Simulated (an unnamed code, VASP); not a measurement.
**PrBi in two plane-wave programs**

One calculation is typed for both programs; each brings its own data sets and cutoff. How far apart do they land? The cell is taken from a series of VASP runs on this material, whose earlier steps may have relaxed, scaled or displaced it; both programs get it as it stands.

Method: plane waves, with VASP 6.6.1 beside it; relaxation of cell and atoms at PBE, in the unnamed code.

In doubt: a part-filled 4f shell, where there is one, can sit in one of many states, so energies may not be the lowest and differences between runs may mislead; derivatives with an open 4f shell can jump between states, which bears on forces and vibrations.

## (1) The structure

The structure is cubic, space group Fm-3m (No. 225). The conventional cell has a = 6.519 Å, b = 6.519 Å, c = 6.519 Å, α = 90.00°, β = 90.00°, γ = 90.00°. Bi has 6 Pr at 3.26 Å nearest. Nearest to Pr lie 6 Bi at 3.26 Å. Farther neighbours are not listed.

## (2) VASP: relaxation of cell and atoms, PBE

The relaxed volume is the usual yardstick between codes: its relative difference is about their pressure difference at one cell divided by the bulk modulus.

Lines of VASP's logs that name or quote its potential files are left out.

Input file INCAR:

```
SYSTEM = PrBi
PREC = Accurate
ENCUT = 450
EDIFF = 1E-06
NELM = 150
ISMEAR = 1
SIGMA = 0.15
LREAL = .FALSE.
ALGO = Normal
GGA = PE
NBANDS = 21
ISPIN = 2
MAGMOM = 0 2
LMAXMIX = 6
AMIX = 0.2
BMIX = 1E-04
AMIX_MAG = 0.8
BMIX_MAG = 1E-04
LORBIT = 11
LWAVE = .FALSE.
LCHARG = .FALSE.
KPAR = 2
IBRION = 2
NSW = 50
ISIF = 3
EDIFFG = -0.01
```

Input file POSCAR:

```
PrBi
1.0
    0.0000000000      3.2597329537      3.2597329537
    3.2597329537      0.0000000000      3.2597329537
    3.2597329537      3.2597329537      0.0000000000
Bi Pr
1 1
Direct
    0.5000000000      0.5000000000      0.5000000000
    0.0000000000      0.0000000000      0.0000000000
```

Input file KPOINTS:

```
Automatic mesh
0
Gamma
12 12 12
0 0 0
```

PAW data sets: Bi_d and Pr (PBE family, release 64).

Launch:

```
$ mpirun -np 2 vasp_std
```

Numbers of over 12 decimals in the logs are rounded to 6 here.

What it wrote:

```text
[banner, memory and clock lines left out]
running    2 mpi-ranks, on    1 nodes
 distrk:  each k-point on    1 cores,    2 groups
 distr:  one band on    1 cores,    1 groups

 POSCAR found type information on POSCAR BiPr
 POSCAR found :  2 types and       2 ions
 LDA part: xc-table for (Slater+PW92), standard interpolation
 POSCAR, INCAR and KPOINTS ok, starting setup
 FFT: planning ... GRIDC
 FFT: planning ... GRID_SOFT
 FFT: planning ... GRID
 WAVECAR not read
 entering main loop
       N       E                     dE             d eps       ncg     rms          rms(c)
DAV:   1     0.282078872642E+03    0.28208E+03   -0.11651E+04  6536   0.222E+03
DAV:   2     0.241870686985E+02   -0.25789E+03   -0.25062E+03  7822   0.425E+02
DAV:   3    -0.105017497124E+02   -0.34689E+02   -0.33510E+02  9259   0.180E+02
DAV:   4    -0.123186000826E+02   -0.18169E+01   -0.17458E+01 10640   0.389E+01
DAV:   5    -0.124403917037E+02   -0.12179E+00   -0.11751E+00 10566   0.684E+00    0.277E+01
DAV:   6    -0.156365776408E+02   -0.31962E+01   -0.65260E+01  8765   0.492E+01    0.594E+01
DAV:   7    -0.110808046029E+02    0.45558E+01   -0.30941E+01 10120   0.508E+01    0.242E+01
DAV:   8    -0.111222242448E+02   -0.41420E-01   -0.65928E-01  9882   0.480E+00    0.192E+01
DAV:   9    -0.110203706111E+02    0.10185E+00   -0.31810E-01 10908   0.498E+00    0.121E+01
DAV:  10    -0.110726030781E+02   -0.52232E-01   -0.16826E-01 11120   0.267E+00    0.810E+00
DAV:  11    -0.110061967334E+02    0.66406E-01   -0.30092E-02  8403   0.179E+00    0.853E+00
DAV:  12    -0.110608021850E+02   -0.54605E-01   -0.41124E-02 10103   0.280E+00    0.564E+00
DAV:  13    -0.111050013168E+02   -0.44199E-01   -0.22665E-02 11567   0.200E+00    0.262E+00
DAV:  14    -0.111168095168E+02   -0.11808E-01   -0.60262E-03 10600   0.778E-01    0.948E-01
DAV:  15    -0.111133135308E+02    0.34960E-02   -0.67091E-03  9694   0.983E-01    0.896E-01
DAV:  16    -0.111172808804E+02   -0.39673E-02   -0.11413E-03  9905   0.455E-01    0.306E-01
DAV:  17    -0.111177457881E+02   -0.46491E-03   -0.17806E-04 11246   0.167E-01    0.116E-01
DAV:  18    -0.111178133638E+02   -0.67576E-04   -0.35386E-05 10774   0.834E-02    0.528E-02
DAV:  19    -0.111178515910E+02   -0.38227E-04   -0.10552E-05 10301   0.441E-02    0.895E-03
DAV:  20    -0.111178548787E+02   -0.32877E-05   -0.97464E-07  5139   0.103E-02    0.456E-03
DAV:  21    -0.111178574739E+02   -0.25952E-05   -0.11743E-06  5156   0.138E-02    0.435E-03
DAV:  22    -0.111178578324E+02   -0.35855E-06   -0.28070E-07  4231   0.109E-02
   1 F= -.11117858E+02 E0= -.11109930E+02  d E =-.111179E+02  mag=     2.0375
 curvature:   0.00 expect dE= 0.000E+00 dE for cont linesearch  0.000E+00
 trial: gam= 0.00000 g(F)=  0.281E-63 g(S)=  0.403E-02 ort = 0.000E+00 (trialstep = 0.100E+01)
 search vector abs. value=  0.403E-02
 bond charge predicted
       N       E                     dE             d eps       ncg     rms          rms(c)
DAV:   1    -0.113488463554E+02   -0.23099E+00   -0.28145E+00  7053   0.259E+01    0.723E+00
DAV:   2    -0.113696306221E+02   -0.20784E-01   -0.22386E+00  8831   0.231E+01    0.693E+00
DAV:   3    -0.111522762681E+02    0.21735E+00   -0.44219E-01  9865   0.817E+00    0.250E+00
DAV:   4    -0.111329029857E+02    0.19373E-01   -0.31472E-01 10128   0.651E+00    0.146E+00
DAV:   5    -0.111217837318E+02    0.11119E-01   -0.21648E-02 10342   0.213E+00    0.961E-01
DAV:   6    -0.111206719054E+02    0.11118E-02   -0.15539E-03 10130   0.327E-01    0.628E-01
DAV:   7    -0.111188446948E+02    0.18272E-02   -0.45809E-03 10961   0.825E-01    0.125E-01
DAV:   8    -0.111189039882E+02   -0.59293E-04   -0.41868E-04 10423   0.108E-01    0.709E-02
DAV:   9    -0.111189166707E+02   -0.12682E-04   -0.61325E-05 10330   0.791E-02    0.271E-02
DAV:  10    -0.111189282984E+02   -0.11628E-04   -0.36681E-05 11234   0.436E-02    0.651E-02
DAV:  11    -0.111189269433E+02    0.13551E-05   -0.25152E-05 10283   0.581E-02    0.400E-02
DAV:  12    -0.111189268309E+02    0.11232E-06   -0.42005E-06  8004   0.203E-02
   2 F= -.11118927E+02 E0= -.11110445E+02  d E =-.106900E-02  mag=     2.0409
 trial-energy change:   -0.001069  1 .order   -0.001324   -0.004026    0.001377
 step:   0.6838(harm=  0.7451)  dis= 0.00000  next Energy=   -11.119153 (dE=-0.129E-02)
 bond charge predicted
       N       E                     dE             d eps       ncg     rms          rms(c)
DAV:   1    -0.111374953486E+02   -0.18568E-01   -0.26495E-01  7321   0.803E+00    0.134E+00
DAV:   2    -0.111241386261E+02    0.13357E-01   -0.78569E-02  8936   0.394E+00    0.910E-01
DAV:   3    -0.111207099535E+02    0.34287E-02   -0.11484E-02  9743   0.159E+00    0.353E-01
DAV:   4    -0.111193234527E+02    0.13865E-02   -0.51771E-03  7941   0.775E-01    0.985E-02
DAV:   5    -0.111192341850E+02    0.89268E-04   -0.72258E-04 10184   0.271E-01    0.510E-02
DAV:   6    -0.111191874947E+02    0.46690E-04   -0.99444E-05 10410   0.797E-02    0.309E-02
DAV:   7    -0.111191795279E+02    0.79668E-05   -0.17443E-05  9250   0.600E-02    0.249E-02
DAV:   8    -0.111191785895E+02    0.93843E-06   -0.13879E-05  9050   0.384E-02    0.126E-02
DAV:   9    -0.111191799086E+02   -0.13191E-05   -0.19109E-06  4988   0.156E-02    0.122E-02
DAV:  10    -0.111191821715E+02   -0.22630E-05   -0.73730E-06  9980   0.243E-02    0.473E-03
DAV:  11    -0.111191823116E+02   -0.14004E-06   -0.40013E-07  3631   0.885E-03
   3 F= -.11119182E+02 E0= -.11110869E+02  d E =-.132448E-02  mag=     2.0402
 curvature:  -0.35 expect dE=-0.408E-06 dE for cont linesearch -0.408E-06
 trial: gam= 0.00000 g(F)=  0.204E-59 g(S)=  0.116E-05 ort =-0.684E-04 (trialstep = 0.937E+00)
 search vector abs. value=  0.116E-05
 reached required accuracy - stopping structural energy minimisation
```

OUTCAR, selected parts (step 2):

```text
ion  position               nearest neighbor table
   1  0.500  0.500  0.500-   2 3.26   2 3.26   2 3.26   2 3.26   2 3.26   2 3.26
   2  0.000  0.000  0.000-   1 3.26   1 3.26   1 3.26   1 3.26   1 3.26   1 3.26

  LATTYP: Found a face centered cubic cell.
 ALAT       =     6.5194659074

 Subroutine GETGRP returns: Found 48 space group operations
 (whereof 48 operations were pure point group operations)

The static configuration has the point symmetry O_h .

 Found     72 irreducible k-points:

   k-points           NKPTS =     72   k-points in BZ     NKDIM =     72   number of bands    NBANDS=     21

   dimension x,y,z NGX =    32 NGY =   32 NGZ =   32
   dimension x,y,z NGXF=    64 NGYF=   64 NGZF=   64

   ENCUT  =  450.0 eV  33.07 Ry    5.75 a.u.   7.97  7.97  7.97*2*pi/ulx,y,z

   NELECT =      28.0000    total number of electrons

 k-points in reciprocal lattice and weights: Automatic mesh
   0.00000000  0.00000000  0.00000000       0.001
   0.08333333  0.00000000  0.00000000       0.005
   0.16666667  0.00000000  0.00000000       0.005
   0.25000000  0.00000000  0.00000000       0.005
   0.33333333  0.00000000  0.00000000       0.005
   0.41666667  0.00000000  0.00000000       0.005
   0.50000000  0.00000000  0.00000000       0.002
   0.08333333  0.08333333  0.00000000       0.003
   0.16666667  0.08333333  0.00000000       0.014
[...]
-0.33333333  0.50000000  0.16666667       0.007
  -0.25000000  0.50000000  0.25000000       0.003

 average (electrostatic) potential at core
       1-104.0370       2 -73.9699

 E-fermi :   5.7015

 spin component 1
 k-point     1 :       0.0000    0.0000    0.0000
  band No.  band energies     occupation
    ...
     12       5.4395      1.01658
     13       5.4395      1.01658
     14       5.6978      0.52094
     15       5.6978      0.52094
     16       5.6978      0.52089
     17       6.1018     -0.00053
     18       7.0859     -0.00000
     19       7.0859     -0.00000
     20       7.0859     -0.00000
     21       7.5719     -0.00000

 k-point     2 :       0.0833    0.0000    0.0000
  band No.  band energies     occupation
    ...
     12       5.3753      1.00437
     13       5.3753      1.00437
     14       5.6882      0.57445
     15       5.6883      0.57441
     16       5.6981      0.51889
     17       6.0958     -0.00064
     18       6.6464     -0.00000
     19       6.8563     -0.00000
     20       6.8563     -0.00000
     21       7.3105     -0.00000

 k-point     3 :       0.1667    0.0000    0.0000
  band No.  band energies     occupation
    ...
     12       5.1662      1.00000
     13       5.1662      1.00000
     14       5.6655      0.69683
     15       5.6655      0.69679
     16       5.6991      0.51345
     17       6.0681     -0.00148
     18       6.2934     -0.00000
     19       6.4289     -0.00000
     20       6.4289     -0.00000
     21       7.5061     -0.00000

 k-point     4 :       0.2500    0.0000    0.0000
  band No.  band energies     occupation
    ...
     12       4.8484      1.00000
     13       4.8485      1.00000
     14       5.6409      0.81297
     15       5.6409      0.81293
     16       5.7004      0.50632
     17       6.0218     -0.00503
     18       6.2035     -0.00001
     19       6.2035     -0.00001
     20       6.2142     -0.00001
     21       7.8386     -0.00000

 k-point     5 :       0.3333    0.0000    0.0000
  band No.  band energies     occupation
    ...
     11       3.0646      1.00000
     12       4.5433      1.00000
     13       4.5433      1.00000
     14       5.6211      0.88925
     15       5.6211      0.88923
     16       5.7016      0.49915
     17       5.9953     -0.00912
     18       6.1067     -0.00045
     19       6.1067     -0.00045
     20       6.2088     -0.00001
    ...

 k-point     6 :       0.4167    0.0000    0.0000
  band No.  band energies     occupation
    ...
     11       2.5924      1.00000
     12       4.3372      1.00000
     13       4.3372      1.00000
     14       5.6090      0.92738
     15       5.6090      0.92736
     16       5.7027      0.49312
     17       5.9872     -0.01075
     18       6.0670     -0.00153
     19       6.0670     -0.00153
     20       6.2165     -0.00001
    ...

  Total       -0.0040075     -0.0040075     -0.0040075      0.0000000     -0.0000000      0.0000000
  in kB       -0.0916108     -0.0916108     -0.0916108      0.0000000     -0.0000000      0.0000000
  external PRESSURE =      -0.0916108 kB  Pullay stress =       0.0000000 kB

  energy-cutoff  :      450.00
  volume of cell :       70.09
      direct lattice vectors                 reciprocal lattice vectors
    -0.000000000  3.272414800  3.272414800    -0.152792366  0.152792366  0.152792366
     3.272414800  0.000000000  3.272414800     0.152792366 -0.152792366  0.152792366
     3.272414800  3.272414800  0.000000000     0.152792366  0.152792366 -0.152792366

 POSITION                                       TOTAL-FORCE (eV/Angst)
 -----------------------------------------------------------------------------------
      3.27241      3.27241      3.27241         0.000000     -0.000000      0.000000
      0.00000      0.00000      0.00000        -0.000000      0.000000     -0.000000
 -----------------------------------------------------------------------------------
    total drift:                                0.000000     -0.000000      0.000000

  FREE ENERGIE OF THE ION-ELECTRON SYSTEM (eV)
  ---------------------------------------------------
  free  energy   TOTEN  =       -11.1191823116 eV

  energy  without entropy=      -11.0942426505  energy(sigma->0) =      -11.11086909

 reached required accuracy - stopping structural energy minimisation

 total charge
# of ion       s       p       d       f       tot
--------------------------------------------------
    1        1.439   1.710   9.878   0.000  13.028
    2        1.956   5.360   0.467   2.168   9.950
--------------------------------------------------
tot          3.395   7.070  10.345   2.168  22.978

 magnetization (x)
# of ion       s       p       d       f       tot
--------------------------------------------------
    1       -0.004  -0.074   0.002   0.000  -0.075
    2       -0.019  -0.047   0.018   2.028   1.981
--------------------------------------------------
tot         -0.022  -0.121   0.020   2.028   1.905

[... 6 further parts left out ...]
```

Without U or exact exchange, f electrons of an open shell come out too delocalised.

(Continued in part 2 of 2.)

[Lines on the potential files, build, host, timing and source positions are cut from VASP's logs without a mark.]

[Logs are printed without paths, hosts, clocks, repeated set-up lines and the standing remarks that a program may print on its own settings, such as how far it seeks lower states.]

[Hosts, paths, dates, database ids (printed as entryN), source tags and the programs' standing remarks are cut or masked in the printed files.]
